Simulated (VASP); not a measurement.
A run of VASP 6.6.1:

The input INCAR:

```
SYSTEM = YHg
PREC = Accurate
ENCUT = 520
EDIFF = 1E-6
ISMEAR = 0
SIGMA = 0.05
LREAL = .False.
LASPH = .True.
NELM = 100
ALGO = Normal
ISIF = 2
LWAVE = .False.
LCHARG = .True.
LDIPOL = .True.
IDIPOL = 3
DIPOL = 0.5 0.5 0.500
GGA = PE
LELF = .True.
LVHAR = .True.
LVACPOTAV = .True.
```

File KPOINTS:

```
regular mesh
0
Gamma
  7 5 1
  0 0 0
```

The input POSCAR:

```
YHg
1.0
    3.6820000000      0.0000000000      0.0000000000
    0.0000000000      5.2071343367      0.0000000000
    0.0000000000      0.0000000000     25.4142686733
Y Hg
5 5
Direct
    0.5000000000      0.0000000000      0.2951098100
    0.5000000000      0.5000000000      0.3975549050
    0.5000000000      0.0000000000      0.5000000000
    0.5000000000      0.5000000000      0.6024450950
    0.5000000000      0.0000000000      0.7048901900
    0.0000000000      0.5000000000      0.2951098100
    0.0000000000      0.0000000000      0.3975549050
    0.0000000000      0.5000000000      0.5000000000
    0.0000000000      0.0000000000      0.6024450950
    0.0000000000      0.5000000000      0.7048901900
```

Potentials or basis: VASP PAW PBE potentials, release 64 (Y_sv, Hg).

Launch:

```bash
$ cat potpaw_PBE.64/Y_sv/POTCAR potpaw_PBE.64/Hg/POTCAR > POTCAR
$ mpirun -np 1 vasp_std > vasp.out
```

Hardware: 1 thread of AMD EPYC 9R45 96-Core Processor (Zen 5), with other jobs on the host.

Problem. How long does it take, and how much memory?

Solution. Wall time 11 min on 1 thread of AMD EPYC 9R45 96-Core Processor (Zen 5), on a shared host, peak memory 0.62 GiB. Counts: scf iterations 30, k points 12.
